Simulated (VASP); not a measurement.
# HfOs (Pm-3m) in VASP: a series of runs

Runs on HfOs. Level: r2SCAN. Tasks: single point.

Everything below comes from runs of VASP 6.6.1. Logs are shortened: lines on timing, memory, paths and dates and some standing lists are left out, and cuts for length are marked.

## Step 1: The cell of the first run

It takes space group Pm-3m (No. 221, cubic). Conventional cell: a = 3.212 Å, b = 3.212 Å, c = 3.212 Å, α = 90.00°, β = 90.00°, γ = 90.00°. Within 3.7 Å of Hf (site symmetry m-3m) lie 8 Os at 2.78 Å and 6 Hf at 3.21 Å. Within 3.7 Å of Os (site symmetry m-3m) lie 8 Hf at 2.78 Å and 6 Os at 3.21 Å.

## Step 2: Single point, r2SCAN (16.56 Å³/atom)

Contents of POSCAR:

```
HfOs
1.0
    3.2116333613      0.0000000000      0.0000000000
    0.0000000000      3.2116333613      0.0000000000
    0.0000000000      0.0000000000      3.2116333613
Hf Os
1 1
Direct
    0.0000000000      0.0000000000      0.0000000000
    0.5000000000      0.5000000000      0.5000000000
```

Contents of INCAR.step1:

```
SYSTEM = HfOs
PREC = Accurate ; ENCUT = 520
ISMEAR = 0 ; SIGMA = 0.1
LREAL = .FALSE. ; LASPH = .TRUE.
NELM = 100 ; NBANDS = 16
GGA = PE ; ALGO = Normal
EDIFF = 1E-4 ; LWAVE = .TRUE.
LCHARG = .FALSE.
```

Contents of INCAR.step2:

```
SYSTEM = HfOs
PREC = Accurate ; ENCUT = 520
EDIFF = 1E-6 ; ISMEAR = 0
SIGMA = 0.1 ; LREAL = .FALSE.
LASPH = .TRUE. ; NELM = 100
ALGO = Normal ; ISIF = 2
LWAVE = .FALSE. ; LCHARG = .FALSE.
METAGGA = R2SCAN ; LMIXTAU = .TRUE.
NBANDS = 16 ; ISTART = 1
```

Contents of KPOINTS:

```
Automatic mesh
0
G
  14 14 14
  0 0 0
```

Potentials or basis: VASP PAW PBE potentials, release 64 (Hf_pv, Os).

Launch:

```console
$ cat potpaw_PBE.64/Hf_pv/POTCAR potpaw_PBE.64/Os/POTCAR > POTCAR
$ cp INCAR.step1 INCAR
$ mpirun -np 1 vasp_std > vasp.out
$ cp INCAR.step2 INCAR
$ mpirun -np 1 vasp_std > vasp.out
```

OUTCAR:

```text
SYSTEM = HfOs
   PREC = Accurate
   ENCUT = 520
   EDIFF = 1E-6
   ISMEAR = 0
   LREAL = .FALSE.
   LASPH = .TRUE.
   NELM = 100
   ISIF = 2
   METAGGA = R2SCAN
   ISTART = 1

 ion  position               nearest neighbor table
   1  0.000  0.000  0.000-   2 2.78   2 2.78   2 2.78   2 2.78   2 2.78   2 2.78   2 2.78   2 2.78

   2  0.500  0.500  0.500-   1 2.78   1 2.78   1 2.78   1 2.78   1 2.78   1 2.78   1 2.78   1 2.78

  LATTYP: Found a simple cubic cell.
 ALAT       =     3.2116333613

  Lattice vectors:

 A1 = (   3.2116333613,   0.0000000000,   0.0000000000)
 A2 = (   0.0000000000,   3.2116333613,   0.0000000000)
 A3 = (   0.0000000000,   0.0000000000,   3.2116333613)

Analysis of symmetry for initial positions (statically):
=====================================================================
 Subroutine PRICEL returns:
 Original cell was already a primitive cell.

 Routine SETGRP: Setting up the symmetry group for a
 simple cubic supercell.

 Subroutine GETGRP returns: Found 48 space group operations
 (whereof 48 operations were pure point group operations)
 out of a pool of 48 trial point group operations.

The static configuration has the point symmetry O_h .

Analysis of symmetry for dynamics (positions and initial velocities):
=====================================================================
 Subroutine PRICEL returns:
 Original cell was already a primitive cell.

 Routine SETGRP: Setting up the symmetry group for a
 simple cubic supercell.

 Subroutine GETGRP returns: Found 48 space group operations
 (whereof 48 operations were pure point group operations)
 out of a pool of 48 trial point group operations.

The dynamic configuration has the point symmetry O_h .

 Subroutine INISYM returns: Found 48 space group operations
 (whereof 48 operations are pure point group operations),
 and found     1 'primitive' translations

----------------------------------------------------------------------------------------

                                     Primitive cell

  volume of cell :      33.1267

  direct lattice vectors                    reciprocal lattice vectors
     3.211633361  0.000000000  0.000000000     0.311368045  0.000000000  0.000000000
     0.000000000  3.211633361  0.000000000     0.000000000  0.311368045  0.000000000
     0.000000000  0.000000000  3.211633361     0.000000000  0.000000000  0.311368045

  length of vectors
     3.211633361  3.211633361  3.211633361     0.311368045  0.311368045  0.311368045

  position of ions in fractional coordinates (direct lattice)
     0.000000000  0.000000000  0.000000000
     0.500000000  0.500000000  0.500000000

  ion indices of the primitive-cell ions
   primitive index   ion index
                 1           1
                 2           2

----------------------------------------------------------------------------------------

 KPOINTS: Automatic mesh

Automatic generation of k-mesh.
 Grid dimensions read from file:
 generate k-points for:   14   14   14

 Generating k-lattice:

  Cartesian coordinates                     Fractional coordinates (reciprocal lattice)
     0.022240575  0.000000000  0.000000000     0.071428571  0.000000000  0.000000000
     0.000000000  0.022240575  0.000000000     0.000000000  0.071428571  0.000000000
     0.000000000  0.000000000  0.022240575     0.000000000  0.000000000  0.071428571

  Length of vectors
     0.022240575  0.022240575  0.022240575

  Shift w.r.t. Gamma in fractional coordinates (k-lattice)
     0.000000000  0.000000000  0.000000000

 Subroutine IBZKPT returns following result:
 ===========================================

 Found    120 irreducible k-points:

 Following reciprocal coordinates:
            Coordinates               Weight
  0.000000  0.000000  0.000000      1.000000
  0.071429  0.000000  0.000000      6.000000
  0.142857  0.000000  0.000000      6.000000
  0.214286  0.000000  0.000000      6.000000
  0.285714  0.000000  0.000000      6.000000
  0.357143  0.000000  0.000000      6.000000
[... 16 lines left out ...]
  0.285714  0.214286  0.000000     24.000000
  0.357143  0.214286  0.000000     24.000000
 [... further k-points ...]
   k-points           NKPTS =    120   k-points in BZ     NKDIM =    120   number of bands    NBANDS=     16
   number of dos      NEDOS =    301   number of ions     NIONS =      2
   total plane-waves  NPLWV =  13824
   dimension x,y,z NGX =    24 NGY =   24 NGZ =   24
   dimension x,y,z NGXF=    48 NGYF=   48 NGZF=   48
   ions per type =               1   1
   NGX,Y,Z   is equivalent  to a cutoff of  12.42, 12.42, 12.42 a.u.
   NGXF,Y,Z  is equivalent  to a cutoff of  24.85, 24.85, 24.85 a.u.
 SYSTEM =  HfOs
   PREC   = accura    normal or accurate (medium, high low for compatibility)
   ISTART =      1    job   : 0-new  1-cont  2-samecut
   ICHARG =      0    charge: 1-file 2-atom 10-const
   ISPIN  =      1    spin polarized calculation?
   LNONCOLLINEAR =      F non collinear calculations
   LSORBIT =      F    spin-orbit coupling
   LASPH  =      T    aspherical Exc in radial PAW
   ENCUT  =  520.0 eV  38.22 Ry    6.18 a.u.   5.97  5.97  5.97*2*pi/ulx,y,z
   NELM   =    100;   NELMIN=  2; NELMDL=  0     # of ELM steps
   EDIFF  = 0.1E-05   stopping-criterion for ELM
   LREAL  =      F    real-space projection
   EDIFFG = 0.1E-04   stopping-criterion for IOM
   NSW    =      0    number of steps for IOM
   IBRION =     -1    ionic relax: 0-MD 1-quasi-New 2-CG
   NFREE  =      0    steps in history (QN), initial steepest desc. (CG)
   ISIF   =      2    stress and relaxation
   ISYM   =      2    0-nonsym 1-usesym 2-fastsym
   POTIM  = 0.5000    time-step for ionic-motion
   TEBEG  =    0.0;   TEEND  =   0.0 temperature during run
   PSTRESS=    0.0 pullay stress
   NELECT =      18.0000    total number of electrons
   NUPDOWN=      -1.0000    fix difference up-down
   EMIN   =  10.00;   EMAX   =-10.00  energy-range for DOS
   EFERMI =   0.00;   METHOD = LEGACY
   ISMEAR =     0;   SIGMA  =   0.10  broadening in eV -4-tet -1-fermi 0-gaus
   EFERMI_NEDOS =   21; number of points for ismear=-14 and -15
   IALGO  =     38    algorithm
   IMIX   =      4    mixing-type and parameters
     AMIX     =   0.40;   BMIX     =  1.00
     AMIX_MAG =   1.60;   BMIX_MAG =  1.00
  volume/ion in A,a.u.               =      16.56       111.77
  Fermi-wavevector in a.u.,A,eV,Ry     =   1.335897  2.524480 24.281247  1.784621
  Thomas-Fermi vector in A             =   2.464566
   LORBIT       =      0    0 simple, 1 ext, 2 COOP (PROOUT), +10 PAW based schemes
   METAGGA = R2SCAN    functional components
   LHFCALC =     F    Hartree Fock is set to
   AEXX    =    0.0000 exact exchange contribution
   IVDW    =     0    specifies the selected vdW correction
   LEPSILON=     F    determine dielectric tensor
   LRPA    =     F    only Hartree local field effects (RPA)
 non-spin polarized calculation
 Gauss-broadening in eV      SIGMA  =   0.10
  energy-cutoff  :      520.00
  volume of cell :       33.13
 maximum number of plane-waves:       912
 NGX is ok and might be reduce to    24
   NGX = 11   NGY = 11   NGZ = 11

 number of electron      18.0000000 magnetization

 Free energy of the ion-electron system (eV)
  ---------------------------------------------------
  ext. energy  EPLUGINS =         0.00000000
  ---------------------------------------------------
  free energy    TOTEN  =       -99.81284406 eV

  energy without entropy =      -99.81173159  energy(sigma->0) =      -99.81228782

 E-fermi :   7.1879     XC(G=0): -13.9921

 val. band max:        7.1663575266   @ k =   0.4286   0.0714   0.0714
 cond. band min:       7.2119770708   @ k =   0.3571   0.0000   0.0000
 fundamental gap:      0.0456195442
 Fermi energy:         7.1878908879

 k-point     1 :       0.0000    0.0000    0.0000
  band No.  band energies     occupation
      1     -24.2172      2.00000
      2     -24.2172      2.00000
      3     -24.2172      2.00000
      4      -2.3474      2.00000
      5       1.5725      2.00000
      6       1.5726      2.00000
[... 8 lines left out ...]
     15      15.8133      0.00000
     16      15.8133      0.00000

 k-point     2 :       0.0714    0.0000    0.0000
  band No.  band energies     occupation
      1     -24.2405      2.00000
      2     -24.2163      2.00000
      3     -24.2163      2.00000
      4      -2.2213      2.00000
      5       1.6313      2.00000
      6       1.6665      2.00000
[... 8 lines left out ...]
     15      15.3993      0.00000
     16      16.6625      0.00000

 k-point     3 :       0.1429    0.0000    0.0000
  band No.  band energies     occupation
      1     -24.3055      2.00000
      2     -24.2140      2.00000
      3     -24.2140      2.00000
      4      -1.8516      2.00000
      5       1.8054      2.00000
      6       1.9296      2.00000
[... 8 lines left out ...]
     15      14.4549      0.00000
     16      18.1837      0.00000

 k-point     4 :       0.2143    0.0000    0.0000
  band No.  band energies     occupation
      1     -24.3979      2.00000
      2     -24.2107      2.00000
      3     -24.2107      2.00000
      4      -1.2635      2.00000
      5       2.0870      2.00000
      6       2.3029      2.00000
[... 8 lines left out ...]
     15      13.5288      0.00000
     16      19.3237      0.00000
[... 324 lines left out ...]
 k-point    22 :       0.2143    0.2143    0.0000
  band No.  band energies     occupation
      1     -24.3978      2.00000
      2     -24.3589      2.00000
      3     -24.1994      2.00000
      4      -0.4040      2.00000
      5       2.4120      2.00000
      6       3.0544      2.00000
[... 8 lines left out ...]
     15      15.3153      0.00000
     16      17.9272      0.00000

 k-point    23 :       0.2857    0.2143    0.0000
  band No.  band energies     occupation
      1     -24.4755      2.00000
      2     -24.3637      2.00000
      3     -24.1929      2.00000
      4       0.1583      2.00000
      5       2.5078      2.00000
      6       3.5236      2.00000
[... 8 lines left out ...]
     15      14.7363      0.00000
     16      18.6244      0.00000

 k-point    24 :       0.3571    0.2143    0.0000
  band No.  band energies     occupation
      1     -24.5563      2.00000
      2     -24.3559      2.00000
      3     -24.1871      2.00000
      4       0.7545      2.00000
      5       2.4872      2.00000
      6       3.8651      2.00000
[... 8 lines left out ...]
     15      14.2053      0.00000
     16      19.3165      0.00000

 [... further k-points ...]

------------------------ aborting loop because EDIFF is reached ----------------------------------------

  FORCE on cell =-STRESS in cart. coord.  units (eV):
  Direction    XX          YY          ZZ          XY          YZ          ZX
  --------------------------------------------------------------------------------------
  -------------------------------------------------------------------------------------
  Total        1.3563298      1.3563298      1.3563298      0.0000000      0.0000000      0.0000000
  in kB       65.5991202     65.5991202     65.5991202      0.0000000      0.0000000      0.0000000
  external PRESSURE =      65.5991202 kB  Pullay stress =       0.0000000 kB

 VOLUME and BASIS-vectors are now :
 -----------------------------------------------------------------------------
  energy-cutoff  :      520.00
  volume of cell :       33.13
      direct lattice vectors                 reciprocal lattice vectors
     3.211633361  0.000000000  0.000000000     0.311368045  0.000000000  0.000000000
     0.000000000  3.211633361  0.000000000     0.000000000  0.311368045  0.000000000
     0.000000000  0.000000000  3.211633361     0.000000000  0.000000000  0.311368045

 POSITION                                       TOTAL-FORCE (eV/Angst)
 -----------------------------------------------------------------------------------
      0.00000      0.00000      0.00000         0.000000      0.000000      0.000000
      1.60582      1.60582      1.60582         0.000000      0.000000      0.000000
 -----------------------------------------------------------------------------------
    total drift:                                0.000000      0.000000     -0.000000

  FREE ENERGIE OF THE ION-ELECTRON SYSTEM (eV)
  ---------------------------------------------------
  free  energy   TOTEN  =       -99.8128440619 eV

  energy  without entropy=      -99.8117315874  energy(sigma->0) =      -99.81228782
```

Wall time 94 s (1 thread of AMD EPYC 9R45 (Zen 5), shared host); peak memory 0.17 GiB.

What came out:

- Free energy: -99.8128 eV
- Pressure: 6.6 GPa
- Band gap on the k mesh: zero (bands 9 and 10 overlap by 1.61 eV)

Levels at points of the mesh, in eV from the Fermi level:
```csv
k point,band 6,band 7,band 8,band 9,band 10,band 11,band 12,band 13
"(0.00, 0.00, 0.00)",-5.62,-1.70,-1.70,-1.70,2.94,2.94,6.57,6.57
"(0.50, 0.00, 0.00)",-3.74,-1.96,-1.96,-0.84,-0.76,1.38,1.57,1.57
"(0.50, 0.50, 0.00)",-3.61,-3.61,0.82,0.85,0.85,0.99,3.67,6.68
"(0.50, 0.50, 0.50)",-3.50,-2.16,-2.16,-2.16,0.93,0.93,4.80,6.92
```

Caveat: the cell stands under pressure; the PAW data sets were made with another functional, which shifts forces and pressure a little; spin-orbit coupling is left out, which moves the levels of the heavy elements.

## Step 3: Single point, r2SCAN (18.10 Å³/atom)

This run uses another cell than the first one, of 18.10 Å³/atom.

Contents of POSCAR:

```
HfOs
1.0
    3.3080393800      0.0000000000      0.0000000000
    0.0000000000      3.3080393800      0.0000000000
    0.0000000000      0.0000000000      3.3080393800
Hf Os
1 1
Direct
    0.0000000000      0.0000000000      0.0000000000
    0.5000000000      0.5000000000      0.5000000000
```

Contents of INCAR.step1:

```
SYSTEM = HfOs
ALGO     = Normal         ! electronic algorithm
EDIFF    = 1E-4           ! SCF threshold, eV
ENCUT    = 520            ! plane-wave cutoff, eV
GGA      = PE             ! functional
ISMEAR   = 0              ! smearing method
LASPH    = .True.         ! aspherical terms in the spheres
LCHARG   = .False.        ! write CHGCAR
LREAL    = .False.        ! projectors in reciprocal space
LWAVE    = .True.         ! write WAVECAR
NBANDS   = 16             ! bands
NELM     = 100            ! most SCF steps
PREC     = Accurate       ! precision mode
SIGMA    = 0.1            ! smearing width, eV
```

Contents of INCAR.step2:

```
SYSTEM = HfOs
ALGO     = Normal         ! electronic algorithm
EDIFF    = 1E-6           ! SCF threshold, eV
ENCUT    = 520            ! plane-wave cutoff, eV
ISIF     = 2              ! what is computed and relaxed
ISMEAR   = 0              ! smearing method
ISTART   = 1            
LASPH    = .True.         ! aspherical terms in the spheres
LCHARG   = .False.        ! write CHGCAR
LMIXTAU  = .True.       
LREAL    = .False.        ! projectors in reciprocal space
LWAVE    = .False.        ! write WAVECAR
METAGGA  = R2SCAN         ! meta-GGA
NBANDS   = 16             ! bands
NELM     = 100            ! most SCF steps
PREC     = Accurate       ! precision mode
SIGMA    = 0.1            ! smearing width, eV
```

Contents of KPOINTS:

```
k-points
0
Gamma
  14 14 14
  0 0 0
```

Potentials or basis: VASP PAW PBE potentials, release 64 (Hf_pv, Os).

Launch:

```console
$ cat potpaw_PBE.64/Hf_pv/POTCAR potpaw_PBE.64/Os/POTCAR > POTCAR
$ cp INCAR.step1 INCAR
$ mpirun -np 1 vasp_std > vasp.out
$ cp INCAR.step2 INCAR
$ mpirun -np 1 vasp_std > vasp.out
```

It took 2.5 min on 1 thread of AMD EPYC 9R45 (Zen 5), shared host; peak memory 0.19 GiB.

Results (log left out):

```yaml
Free_energy: -99.7336 eV
Pressure: -13.5 GPa
Band_gap_on_the_k_mesh: zero (bands 9 and 10 overlap by 1.12 eV)
```

Levels at points of the mesh, in eV from the Fermi level:
```tsv
k point	band 6	band 7	band 8	band 9	band 10	band 11	band 12	band 13
(0.00, 0.00, 0.00)	-5.00	-1.59	-1.59	-1.59	2.67	2.67	5.88	5.88
(0.50, 0.00, 0.00)	-3.30	-1.87	-1.87	-0.78	-0.60	1.08	1.48	1.48
(0.50, 0.50, 0.00)	-3.27	-3.27	0.52	0.52	0.65	0.77	3.31	6.05
(0.50, 0.50, 0.50)	-3.34	-1.97	-1.97	-1.97	0.74	0.74	4.09	6.25
```

Caveat: the cell stands under tension; the PAW data sets were made with another functional, which shifts forces and pressure a little; spin-orbit coupling is left out, which moves the levels of the heavy elements.

The gap in the log of VASP goes by the Fermi energy; the results here count the filled bands.